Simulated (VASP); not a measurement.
# InAg3 in VASP: further runs

Runs on InAg3. Level: PBEsol. Tasks: single point.

All numbers are computed with VASP 6.6.1; they aren't measurements. Logs are shortened: lines on timing, memory, paths and dates and some standing lists are left out, and cuts for length are marked.

**1. The cell of the first run**

It takes space group P4/mmm (No. 123, tetragonal). The conventional cell has a = 4.227 Å, b = 4.227 Å, c = 4.144 Å, α = 90.00°, β = 90.00°, γ = 90.00°. In (site symmetry 4/mmm) has 12 Ag at 2.96 to 2.99 Å within 3.9 Å. Ag (site symmetry mmm) has 4 In at 2.96 Å and 8 Ag at 2.96 to 2.99 Å within 3.9 Å. Ag (site symmetry 4/mmm) has 8 Ag at 2.96 Å and 4 In at 2.99 Å within 3.9 Å.

**2. Single point, PBEsol (equal xx and yy strain of +2 %)**

File INCAR:

```
PREC = Accurate ; ENCUT = 520
EDIFF = 1E-6 ; ISMEAR = -1
SIGMA = 0.05 ; LREAL = F
LASPH = T ; NELM = 60
ALGO = Normal ; ISIF = 2
LWAVE = F ; LCHARG = F
GGA = PS ; NBANDS = 31
```

File KPOINTS:

```
regular mesh
0
Gamma
  9 9 9
```

File POSCAR:

```
InAg3
1.0
    4.2268800000      0.0000000000      0.0000000000
    0.0000000000      4.2268800000      0.0000000000
    0.0000000000      0.0000000000      4.1440000000
In Ag
1 3
Direct
    0.0000000000      0.0000000000      0.0000000000
    0.0000000000      0.5000000000      0.5000000000
    0.5000000000      0.0000000000      0.5000000000
    0.5000000000      0.5000000000      0.0000000000
```

Potentials or basis: VASP PAW PBE potentials, release 64 (In_d, Ag).

Command:

```
> cat potpaw_PBE.64/In_d/POTCAR potpaw_PBE.64/Ag/POTCAR > POTCAR
> mpirun -np 1 vasp_std > vasp.out
```

OUTCAR:

```text
PREC = Accurate
   ENCUT = 520
   EDIFF = 1E-6
   ISMEAR = -1
   LREAL = F
   LASPH = T
   NELM = 60
   ISIF = 2
   GGA = PS

 ion  position               nearest neighbor table
   1  0.000  0.000  0.000-   2 2.96   3 2.96   2 2.96   3 2.96   2 2.96   2 2.96   3 2.96   3 2.96
                             4 2.99   4 2.99   4 2.99   4 2.99
   2  0.000  0.500  0.500-   1 2.96   4 2.96   1 2.96   4 2.96   1 2.96   1 2.96   4 2.96   4 2.96
                             3 2.99   3 2.99   3 2.99   3 2.99
   3  0.500  0.000  0.500-   1 2.96   4 2.96   1 2.96   4 2.96   4 2.96   4 2.96   1 2.96   1 2.96
                             2 2.99   2 2.99   2 2.99   2 2.99
   4  0.500  0.500  0.000-   2 2.96   3 2.96   2 2.96   3 2.96   3 2.96   3 2.96   2 2.96   2 2.96
                             1 2.99   1 2.99   1 2.99   1 2.99

  LATTYP: Found a simple tetragonal cell.
 ALAT       =     4.2268800000
 C/A-ratio  =     0.9803921569

  Lattice vectors:

 A1 = (   4.2268800000,   0.0000000000,   0.0000000000)
 A2 = (   0.0000000000,   4.2268800000,   0.0000000000)
 A3 = (   0.0000000000,   0.0000000000,   4.1440000000)

Analysis of symmetry for initial positions (statically):
=====================================================================
 Subroutine PRICEL returns:
 Original cell was already a primitive cell.

 Routine SETGRP: Setting up the symmetry group for a
 simple tetragonal supercell.

 Subroutine GETGRP returns: Found 16 space group operations
 (whereof 16 operations were pure point group operations)
 out of a pool of 16 trial point group operations.

The static configuration has the point symmetry D_4h.

Analysis of symmetry for dynamics (positions and initial velocities):
=====================================================================
 Subroutine PRICEL returns:
 Original cell was already a primitive cell.

 Routine SETGRP: Setting up the symmetry group for a
 simple tetragonal supercell.

 Subroutine GETGRP returns: Found 16 space group operations
 (whereof 16 operations were pure point group operations)
 out of a pool of 16 trial point group operations.

The dynamic configuration has the point symmetry D_4h.

 Subroutine INISYM returns: Found 16 space group operations
 (whereof 16 operations are pure point group operations),
 and found     1 'primitive' translations

----------------------------------------------------------------------------------------

                                     Primitive cell

  volume of cell :      74.0388

  direct lattice vectors                    reciprocal lattice vectors
     4.226880000  0.000000000  0.000000000     0.236581119  0.000000000  0.000000000
     0.000000000  4.226880000  0.000000000     0.000000000  0.236581119  0.000000000
     0.000000000  0.000000000  4.144000000     0.000000000  0.000000000  0.241312741

  length of vectors
     4.226880000  4.226880000  4.144000000     0.236581119  0.236581119  0.241312741

  position of ions in fractional coordinates (direct lattice)
     0.000000000  0.000000000  0.000000000
     0.000000000  0.500000000  0.500000000
     0.500000000  0.000000000  0.500000000
     0.500000000  0.500000000  0.000000000

  ion indices of the primitive-cell ions
   primitive index   ion index
                 1           1
                 2           2
                 3           3
                 4           4

----------------------------------------------------------------------------------------

 KPOINTS: regular mesh

Automatic generation of k-mesh.
 Grid dimensions read from file:
 generate k-points for:    9    9    9

 Generating k-lattice:

  Cartesian coordinates                     Fractional coordinates (reciprocal lattice)
     0.026286791  0.000000000  0.000000000     0.111111111  0.000000000  0.000000000
     0.000000000  0.026286791  0.000000000     0.000000000  0.111111111  0.000000000
     0.000000000  0.000000000  0.026812527     0.000000000  0.000000000  0.111111111

  Length of vectors
     0.026286791  0.026286791  0.026812527

  Shift w.r.t. Gamma in fractional coordinates (k-lattice)
     0.000000000  0.000000000  0.000000000

 Subroutine IBZKPT returns following result:
 ===========================================

 Found     75 irreducible k-points:

 Following reciprocal coordinates:
            Coordinates               Weight
  0.000000  0.000000  0.000000      1.000000
  0.111111  0.000000  0.000000      4.000000
  0.222222  0.000000  0.000000      4.000000
  0.333333  0.000000  0.000000      4.000000
  0.444444  0.000000  0.000000      4.000000
  0.111111  0.111111  0.000000      4.000000
[... 16 lines left out ...]
  0.333333  0.111111  0.111111     16.000000
  0.444444  0.111111  0.111111     16.000000
 [... further k-points ...]
   k-points           NKPTS =     75   k-points in BZ     NKDIM =     75   number of bands    NBANDS=     31
   number of dos      NEDOS =    301   number of ions     NIONS =      4
   total plane-waves  NPLWV =  32768
   dimension x,y,z NGX =    32 NGY =   32 NGZ =   32
   dimension x,y,z NGXF=    64 NGYF=   64 NGZF=   64
   ions per type =               1   3
   NGX,Y,Z   is equivalent  to a cutoff of  12.59, 12.59, 12.84 a.u.
   NGXF,Y,Z  is equivalent  to a cutoff of  25.17, 25.17, 25.68 a.u.
 SYSTEM =  unknown system
   PREC   = accura    normal or accurate (medium, high low for compatibility)
   ISTART =      0    job   : 0-new  1-cont  2-samecut
   ICHARG =      2    charge: 1-file 2-atom 10-const
   ISPIN  =      1    spin polarized calculation?
   LNONCOLLINEAR =      F non collinear calculations
   LSORBIT =      F    spin-orbit coupling
   LASPH  =      T    aspherical Exc in radial PAW
   ENCUT  =  520.0 eV  38.22 Ry    6.18 a.u.   7.86  7.86  7.71*2*pi/ulx,y,z
   NELM   =     60;   NELMIN=  2; NELMDL= -5     # of ELM steps
   EDIFF  = 0.1E-05   stopping-criterion for ELM
   LREAL  =      F    real-space projection
   EDIFFG = 0.1E-04   stopping-criterion for IOM
   NSW    =      0    number of steps for IOM
   IBRION =     -1    ionic relax: 0-MD 1-quasi-New 2-CG
   NFREE  =      0    steps in history (QN), initial steepest desc. (CG)
   ISIF   =      2    stress and relaxation
   ISYM   =      2    0-nonsym 1-usesym 2-fastsym
   POTIM  = 0.5000    time-step for ionic-motion
   TEBEG  =    0.0;   TEEND  =   0.0 temperature during run
   PSTRESS=    0.0 pullay stress
   NELECT =      46.0000    total number of electrons
   NUPDOWN=      -1.0000    fix difference up-down
   EMIN   =  10.00;   EMAX   =-10.00  energy-range for DOS
   EFERMI =   0.00;   METHOD = LEGACY
   ISMEAR =    -1;   SIGMA  =   0.05  broadening in eV -4-tet -1-fermi 0-gaus
   EFERMI_NEDOS =   21; number of points for ismear=-14 and -15
   IALGO  =     38    algorithm
   IMIX   =      4    mixing-type and parameters
     AMIX     =   0.40;   BMIX     =  1.00
     AMIX_MAG =   1.60;   BMIX_MAG =  1.00
  volume/ion in A,a.u.               =      18.51       124.91
  Fermi-wavevector in a.u.,A,eV,Ry     =   1.396929  2.639813 26.550543  1.951410
  Thomas-Fermi vector in A             =   2.520235
   LORBIT       =      0    0 simple, 1 ext, 2 COOP (PROOUT), +10 PAW based schemes
   GGA     = PS    functional components
   LHFCALC =     F    Hartree Fock is set to
   AEXX    =    0.0000 exact exchange contribution
   IVDW    =     0    specifies the selected vdW correction
   LEPSILON=     F    determine dielectric tensor
   LRPA    =     F    only Hartree local field effects (RPA)
 non-spin polarized calculation
  energy-cutoff  :      520.00
  volume of cell :       74.04
 maximum number of plane-waves:      2010
 NGX is ok and might be reduce to    32
   NGX = 15   NGY = 15   NGZ = 15

 number of electron      46.0000025 magnetization

 Free energy of the ion-electron system (eV)
  ---------------------------------------------------
  ext. energy  EPLUGINS =         0.00000000
  ---------------------------------------------------
  free energy    TOTEN  =       -13.08963565 eV

  energy without entropy =      -13.07262971  energy(sigma->0) =      -13.08113268

 E-fermi :   8.6684     XC(G=0): -12.0104

 val. band max:        8.6555651963   @ k =   0.3333   0.0000   0.4444
 cond. band min:       8.6947974337   @ k =   0.4444   0.3333   0.2222
 fundamental gap:      0.0392322374
 Fermi energy:         8.6684245661

 k-point     1 :       0.0000    0.0000    0.0000
  band No.  band energies     occupation
      1      -6.0245      2.00000
      2      -6.0171      2.00000
      3      -5.9920      2.00000
      4      -5.9920      2.00000
      5      -5.9808      2.00000
      6      -0.5340      2.00000
[... 23 lines left out ...]
     30      16.6900      0.00000
     31      17.7157      0.00000

 k-point     2 :       0.1111    0.0000    0.0000
  band No.  band energies     occupation
      1      -6.0212      2.00000
      2      -6.0099      2.00000
      3      -5.9913      2.00000
      4      -5.9899      2.00000
      5      -5.9791      2.00000
      6      -0.4217      2.00000
[... 23 lines left out ...]
     30      16.5153      0.00000
     31      17.2411      0.00000

 k-point     3 :       0.2222    0.0000    0.0000
  band No.  band energies     occupation
      1      -6.0145      2.00000
      2      -5.9900      2.00000
      3      -5.9896      2.00000
      4      -5.9846      2.00000
      5      -5.9751      2.00000
      6      -0.0920      2.00000
[... 23 lines left out ...]
     30      15.9642      0.00000
     31      16.3179      0.00000

 k-point     4 :       0.3333    0.0000    0.0000
  band No.  band energies     occupation
      1      -6.0073      2.00000
      2      -5.9877      2.00000
      3      -5.9785      2.00000
      4      -5.9704      2.00000
      5      -5.9669      2.00000
      6       0.4245      2.00000
[... 635 lines left out ...]
     30      16.3723      0.00000
     31      17.3920      0.00000

 k-point    23 :       0.3333    0.1111    0.1111
  band No.  band energies     occupation
      1      -5.9971      2.00000
      2      -5.9864      2.00000
      3      -5.9811      2.00000
      4      -5.9728      2.00000
      5      -5.9595      2.00000
      6       0.6120      2.00000
[... 23 lines left out ...]
     30      16.8915      0.00000
     31      17.1244      0.00000

 k-point    24 :       0.4444    0.1111    0.1111
  band No.  band energies     occupation
      1      -5.9920      2.00000
      2      -5.9850      2.00000
      3      -5.9795      2.00000
      4      -5.9716      2.00000
      5      -5.9453      2.00000
      6       1.1368      2.00000
[... 23 lines left out ...]
     30      16.4748      0.00000
     31      17.6599      0.00000

 [... further k-points ...]

------------------------ aborting loop because EDIFF is reached ----------------------------------------

  FORCE on cell =-STRESS in cart. coord.  units (eV):
  Direction    XX          YY          ZZ          XY          YZ          ZX
  --------------------------------------------------------------------------------------
  -------------------------------------------------------------------------------------
  Total       -1.7349594     -1.7349594     -1.9696237      0.0000000     -0.0000000      0.0000000
  in kB      -37.5439808    -37.5439808    -42.6220434      0.0000000     -0.0000000      0.0000000
  external PRESSURE =     -39.2366684 kB  Pullay stress =       0.0000000 kB

 VOLUME and BASIS-vectors are now :
 -----------------------------------------------------------------------------
  energy-cutoff  :      520.00
  volume of cell :       74.04
      direct lattice vectors                 reciprocal lattice vectors
     4.226880000  0.000000000  0.000000000     0.236581119  0.000000000  0.000000000
     0.000000000  4.226880000  0.000000000     0.000000000  0.236581119  0.000000000
     0.000000000  0.000000000  4.144000000     0.000000000  0.000000000  0.241312741

 POSITION                                       TOTAL-FORCE (eV/Angst)
 -----------------------------------------------------------------------------------
      0.00000      0.00000      0.00000         0.000000      0.000000      0.000000
      0.00000      2.11344      2.07200         0.000000      0.000000      0.000000
      2.11344      0.00000      2.07200         0.000000      0.000000      0.000000
      2.11344      2.11344      0.00000         0.000000      0.000000      0.000000
 -----------------------------------------------------------------------------------
    total drift:                                0.000000     -0.000000     -0.000000

  FREE ENERGIE OF THE ION-ELECTRON SYSTEM (eV)
  ---------------------------------------------------
  free  energy   TOTEN  =       -13.0896356457 eV

  energy  without entropy=      -13.0726297070  energy(sigma->0) =      -13.08113268
```

Wall time 2.7 min (1 thread of Intel Xeon 8259CL, shared host); peak memory 0.28 GiB.

Results:

```yaml
Free_energy: -13.0896 eV
Pressure: -3.9 GPa
Band_gap_on_the_k_mesh: zero (bands 23 and 24 overlap by 4.07 eV)
```

Levels at points of the mesh, in eV from the Fermi level:
```
           k point  band 19  band 20  band 21  band 22  band 23  band 24  band 25  band 26  band 27  band 28
(0.00, 0.00, 0.00)    -3.35    -3.28    -3.28    -0.34    -0.34    -0.04     2.72     4.35     4.68     7.86
```

Caveat: the cell differs from its parent crystal (equal xx and yy strain of +2 %); the cell stands under tension; the PAW data sets were made with another functional, which shifts forces and pressure a little; spin-orbit coupling is left out, which moves the levels of the heavy elements.

**3. Single point, PBEsol (equal xy, yz and zx shear strains of -2 %)**

File INCAR:

```
PREC = Accurate ; ENCUT = 520
EDIFF = 1E-7 ; ISMEAR = -1
SIGMA = 0.05 ; LREAL = F
LASPH = T ; NELM = 60
ALGO = Normal ; ISIF = 2
LWAVE = F ; LCHARG = T
GGA = PS ; LELF = T
LVHAR = T ; NBANDS = 31
```

File KPOINTS:

```
Automatic mesh
0
Gamma
  9 9 9
```

File POSCAR:

```
InAg3
1.0
    4.1440000000     -0.0414400000     -0.0414400000
   -0.0414400000      4.1440000000     -0.0414400000
   -0.0414400000     -0.0414400000      4.1440000000
In Ag
1 3
Direct
    0.0000000000      0.0000000000      0.0000000000
    0.0000000000      0.5000000000      0.5000000000
    0.5000000000      0.0000000000      0.5000000000
    0.5000000000      0.5000000000      0.0000000000
```

Potentials or basis: VASP PAW PBE potentials, release 64 (In_d, Ag).

Command:

```
> cat potpaw_PBE.64/In_d/POTCAR potpaw_PBE.64/Ag/POTCAR > POTCAR
> mpirun -np 1 vasp_std > vasp.out
```

It took 3.2 min on 1 thread of Intel Xeon 8259CL, shared host; peak memory 0.29 GiB.

Results (log left out):

| Quantity | Value |
| --- | --- |
| Free energy | -13.1202 eV |
| Pressure | -0.2 GPa |
| Band gap on the k mesh | zero (bands 23 and 24 overlap by 4.11 eV) |

Stress tensor (GPa, compression positive):
```
-0.25  0.54  0.54
 0.54 -0.25  0.54
 0.54  0.54 -0.25
```

Levels at points of the mesh, in eV from the Fermi level:
| k point | band 21 | band 22 | band 23 | band 24 | band 25 | band 26 |
| --- | --- | --- | --- | --- | --- | --- |
| (0.00, 0.00, 0.00) | -3.31 | -0.36 | -0.29 | -0.29 | 3.02 | 4.73 |

Caveat: the cell differs from its parent crystal (equal xy, yz and zx shear strains of -2 %); the PAW data sets were made with another functional, which shifts forces and pressure a little; spin-orbit coupling is left out, which moves the levels of the heavy elements.

**4. Single point, PBEsol (equal xy, yz and zx shear strains of -1 %)**

File INCAR:

```
ALGO = Normal
EDIFF = 1E-6
ENCUT = 520
GGA = PS
ISIF = 2
ISMEAR = -1
LASPH = T
LCHARG = F
LREAL = F
LWAVE = F
NBANDS = 31
NELM = 100
PREC = Accurate
SIGMA = 0.05
```

File KPOINTS:

```
k-points
0
Gamma
  9 9 9
```

File POSCAR:

```
InAg3
1.0
    4.1440000000     -0.0207200000     -0.0207200000
   -0.0207200000      4.1440000000     -0.0207200000
   -0.0207200000     -0.0207200000      4.1440000000
In Ag
1 3
Direct
    0.0000000000      0.0000000000      0.0000000000
    0.0000000000      0.5000000000      0.5000000000
    0.5000000000      0.0000000000      0.5000000000
    0.5000000000      0.5000000000      0.0000000000
```

Command:

```
> cat potpaw_PBE.64/In_d/POTCAR potpaw_PBE.64/Ag/POTCAR > POTCAR
> mpirun -np 1 vasp_std > vasp.out
```

It took 3 min on 1 thread of Intel Xeon 8259CL, shared host; peak memory 0.29 GiB.

It converged, with:

```yaml
Free_energy: -13.1250 eV
Pressure: -0.3 GPa
Band_gap_on_the_k_mesh: zero (bands 23 and 24 overlap by 4.13 eV)
```

Stress tensor (GPa, compression positive):
```
-0.34  0.20  0.20
 0.20 -0.34  0.20
 0.20  0.20 -0.34
```

Levels at points of the mesh, in eV from the Fermi level:
```tsv
k point	band 19	band 20	band 21	band 22	band 23	band 24	band 25	band 26	band 27	band 28
(0.00, 0.00, 0.00)	-3.34	-3.34	-3.33	-0.35	-0.32	-0.32	3.01	4.71	4.71	7.98
```

Caveat: the cell differs from its parent crystal (equal xy, yz and zx shear strains of -1 %); the PAW data sets were made with another functional, which shifts forces and pressure a little; spin-orbit coupling is left out, which moves the levels of the heavy elements.

**5. The runs side by side**

| cell | gap on the mesh (eV) | pressure (GPa) |
| --- | --- | --- |
| a = 4.227, b = 4.227, c = 4.144 Å, 4 atoms | none | -3.9 |
| a = 4.144 Å, angles 91.1°, 4 atoms | none | -0.2 |
| a = 4.144 Å, angles 90.6°, 4 atoms | none | -0.3 |

Alike in all rows: task single point; level PBEsol; potentials or basis VASP PAW PBE potentials, release 64 (In_d, Ag); no spin polarisation; k mesh 9 × 9 × 9; cutoff (eV) 520; smearing fermi-dirac 0.05 eV.

Caveats: the PAW data sets were made with another functional, which shifts forces and pressure a little; spin-orbit coupling is left out, which moves the levels of the heavy elements; the cell stands under tension (at least some runs).

Total energies depend on the potentials used, so only differences within one code and one set of settings carry meaning.
